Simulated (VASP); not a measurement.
# ScBC (P6_3/mmc) in VASP: further runs, part 2 of 2

VASP 6.6.1. Earlier steps stand in the parts before.

### 4 Single point, r2SCAN

This run uses another cell than the first one, of 8.28 Å³/atom.

File POSCAR:

```
ScBC
1.0
    2.8518003091      0.0000000028      0.0000000000
   -1.4259001570      2.4697315128      0.0000000000
    0.0000000000      0.0000000000      7.0566039848
Sc B C
2 2 2
Direct
    0.0000000000      0.0000000000      0.0000000000
    0.0000000000      0.0000000000      0.5000000000
    0.6666666667      0.3333333333      0.2500000000
    0.3333333333      0.6666666667      0.7500000000
    0.6666666667      0.3333333333      0.7500000000
    0.3333333333      0.6666666667      0.2500000000
```

File INCAR.step1:

```
ALGO     = Normal         # electronic algorithm
EDIFF    = 1E-4           # SCF threshold, eV
ENCUT    = 520            # plane-wave cutoff, eV
GGA      = PE             # functional
ISMEAR   = -1             # smearing method
LASPH    = True           # aspherical terms in the spheres
LCHARG   = False          # write CHGCAR
LREAL    = False          # projectors in reciprocal space
LWAVE    = True           # write WAVECAR
NBANDS   = 27             # bands
NELM     = 100            # most SCF steps
PREC     = Accurate       # precision mode
SIGMA    = 0.15           # smearing width, eV
```

File INCAR.step2:

```
ALGO     = Normal         # electronic algorithm
EDIFF    = 1E-6           # SCF threshold, eV
ENCUT    = 520            # plane-wave cutoff, eV
ISIF     = 2              # what is computed and relaxed
ISMEAR   = -1             # smearing method
ISTART   = 1            
LASPH    = True           # aspherical terms in the spheres
LCHARG   = False          # write CHGCAR
LMIXTAU  = True         
LREAL    = False          # projectors in reciprocal space
LWAVE    = False          # write WAVECAR
METAGGA  = R2SCAN         # meta-GGA
NBANDS   = 27             # bands
NELM     = 100            # most SCF steps
PREC     = Accurate       # precision mode
SIGMA    = 0.15           # smearing width, eV
```

File KPOINTS:

```
k-points
0
Gamma
  9 9 3
```

Potentials or basis: VASP PAW PBE potentials, release 64 (Sc_sv, B, C).

The run is started by

```console
$ cat potpaw_PBE.64/Sc_sv/POTCAR potpaw_PBE.64/B/POTCAR potpaw_PBE.64/C/POTCAR > POTCAR
$ cp INCAR.step1 INCAR
$ mpirun -np 1 vasp_std > vasp.out
$ cp INCAR.step2 INCAR
$ mpirun -np 1 vasp_std > vasp.out
```

OUTCAR:

```text
EDIFF = 1E-6
   ENCUT = 520
   ISIF = 2
   ISMEAR = -1
   ISTART = 1
   LASPH = True
   LREAL = False
   METAGGA = R2SCAN
   NELM = 100
   PREC = Accurate

 ion  position               nearest neighbor table
   1  0.000  0.000  0.000-   3 2.41   4 2.41   5 2.41   6 2.41   3 2.41   5 2.41   4 2.41   6 2.41
                             3 2.41   5 2.41   4 2.41   6 2.41
   2  0.000  0.000  0.500-   3 2.41   4 2.41   5 2.41   6 2.41   3 2.41   5 2.41   4 2.41   6 2.41
                             3 2.41   5 2.41   4 2.41   6 2.41
   3  0.667  0.333  0.250-   6 1.65   6 1.65   6 1.65   1 2.41   2 2.41   1 2.41   2 2.41   1 2.41
                             2 2.41
   4  0.333  0.667  0.750-   5 1.65   5 1.65   5 1.65   1 2.41   2 2.41   2 2.41   1 2.41   2 2.41
                             1 2.41
   5  0.667  0.333  0.750-   4 1.65   4 1.65   4 1.65   1 2.41   2 2.41   1 2.41   2 2.41   1 2.41
                             2 2.41
   6  0.333  0.667  0.250-   3 1.65   3 1.65   3 1.65   1 2.41   2 2.41   2 2.41   1 2.41   2 2.41
                             1 2.41

  LATTYP: Found a hexagonal cell.
 ALAT       =     2.8518003091
 C/A-ratio  =     2.4744383267

  Lattice vectors:

 A1 = (   2.8518003091,   0.0000000028,   0.0000000000)
 A2 = (  -1.4259001570,   2.4697315128,   0.0000000000)
 A3 = (   0.0000000000,   0.0000000000,   7.0566039848)

Analysis of symmetry for initial positions (statically):
=====================================================================
 Subroutine PRICEL returns:
 Original cell was already a primitive cell.

 Routine SETGRP: Setting up the symmetry group for a
 hexagonal supercell.

 Subroutine GETGRP returns: Found 24 space group operations
 (whereof 12 operations were pure point group operations)
 out of a pool of 24 trial point group operations.

The static configuration has the point symmetry D_3d.
 The point group associated with its full space group is D_6h.

Analysis of symmetry for dynamics (positions and initial velocities):
[... 141 lines left out ...]
  Fermi-wavevector in a.u.,A,eV,Ry     =   1.470237  2.778346 29.410326  2.161598
  Thomas-Fermi vector in A             =   2.585518
   LORBIT       =      0    0 simple, 1 ext, 2 COOP (PROOUT), +10 PAW based schemes
   METAGGA = R2SCAN    functional components
   LHFCALC =     F    Hartree Fock is set to
   AEXX    =    0.0000 exact exchange contribution
   IVDW    =     0    specifies the selected vdW correction
   LEPSILON=     F    determine dielectric tensor
   LRPA    =     F    only Hartree local field effects (RPA)
 non-spin polarized calculation
  energy-cutoff  :      520.00
  volume of cell :       49.70
 maximum number of plane-waves:      1350
 NGX is ok and might be reduce to    24
   NGX = 11   NGY = 11   NGZ = 27

 number of electron      35.9999998 magnetization

 Free energy of the ion-electron system (eV)
  ---------------------------------------------------
  ext. energy  EPLUGINS =         0.00000000
  ---------------------------------------------------
  free energy    TOTEN  =       -60.97340711 eV

  energy without entropy =      -60.91554977  energy(sigma->0) =      -60.94447844

 E-fermi :   9.7035     XC(G=0): -13.8340

 val. band max:        9.5166203818   @ k =   0.1111   0.1111   0.3333
 cond. band min:       9.7074229862   @ k =   0.1111   0.0000   0.3333
 fundamental gap:      0.1908026044
 Fermi energy:         9.7034870521

 k-point     1 :       0.0000    0.0000    0.0000
  band No.  band energies     occupation
      1     -41.5063      2.00000
      2     -41.4907      2.00000
      3     -19.8337      2.00000
      4     -19.4762      2.00000
      5     -18.6307      2.00000
      6     -18.6307      2.00000
[... 709 lines left out ...]
     26      15.8781      0.00000
     27      16.9527      0.00000

------------------------ aborting loop because EDIFF is reached ----------------------------------------

  FORCE on cell =-STRESS in cart. coord.  units (eV):
  Direction    XX          YY          ZZ          XY          YZ          ZX
  --------------------------------------------------------------------------------------
  -------------------------------------------------------------------------------------
  Total        6.7118027      6.7118027      6.9224553     -0.0000000     -0.0000000      0.0000000
  in kB      216.3640791    216.3640791    223.1547543     -0.0000000     -0.0000000      0.0000000
  external PRESSURE =     218.6276375 kB  Pullay stress =       0.0000000 kB

 VOLUME and BASIS-vectors are now :
 -----------------------------------------------------------------------------
  energy-cutoff  :      520.00
  volume of cell :       49.70
      direct lattice vectors                 reciprocal lattice vectors
     2.851800309  0.000000003  0.000000000     0.350655688  0.202451156  0.000000000
    -1.425900157  2.469731513  0.000000000    -0.000000000  0.404902312  0.000000000
     0.000000000  0.000000000  7.056603985     0.000000000  0.000000000  0.141711226

 POSITION                                       TOTAL-FORCE (eV/Angst)
 -----------------------------------------------------------------------------------
      0.00000      0.00000      0.00000         0.000000      0.000000      0.000000
      0.00000      0.00000      3.52830         0.000000      0.000000      0.000000
      1.42590      0.82324      1.76415        -0.000000      0.000000      0.000000
     -0.00000      1.64649      5.29245         0.000000     -0.000000     -0.000000
      1.42590      0.82324      5.29245        -0.000000      0.000000     -0.000000
     -0.00000      1.64649      1.76415        -0.000000      0.000000      0.000000
 -----------------------------------------------------------------------------------
    total drift:                               -0.000000      0.000000      0.000000

  FREE ENERGIE OF THE ION-ELECTRON SYSTEM (eV)
  ---------------------------------------------------
  free  energy   TOTEN  =       -60.9734071144 eV

  energy  without entropy=      -60.9155497681  energy(sigma->0) =      -60.94447844
```

Run time: 4 min. Hardware: 1 thread of Oxide Virtual Turin-like, shared host; peak memory 0.16 GiB.

Results:

* Free energy: -60.9734 eV
* Pressure: 21.9 GPa
* Band gap on the k mesh: zero (bands 18 and 19 overlap by 1.15 eV)

Levels at points of the mesh, in eV from the Fermi level:
```csv
k point,band 15,band 16,band 17,band 18,band 19,band 20,band 21,band 22
"(0.00, 0.00, 0.00)",-3.41,-3.41,-2.47,0.66,1.27,1.27,1.63,1.63
```

Caveat: the cell stands under pressure; the PAW data sets were made with another functional, which shifts forces and pressure a little.

### 5 Summary

```tsv
cell	gap on the mesh (eV)	pressure (GPa)
a = 2.805, b = 2.805, c = 6.878 Å, angles 90.0, 90.0, 120.0°, 6 atoms	none	42.3
a = 2.827, b = 2.827, c = 6.961 Å, angles 90.0, 90.0, 120.0°, 6 atoms	none	32.1
a = 2.852, b = 2.852, c = 7.057 Å, angles 90.0, 90.0, 120.0°, 6 atoms	none	21.9
```

Alike in all rows: task single point; level r2SCAN; potentials or basis VASP PAW PBE potentials, release 64 (Sc_sv, B, C); no spin polarisation; k mesh 9 × 9 × 3; cutoff (eV) 520; smearing fermi-dirac 0.15 eV.

Caveats: the cell stands under pressure; the PAW data sets were made with another functional, which shifts forces and pressure a little.

Total energies depend on the potentials used, so only differences within one code and one set of settings carry meaning.

The gap in the log of VASP goes by the Fermi energy; the results here count the filled bands.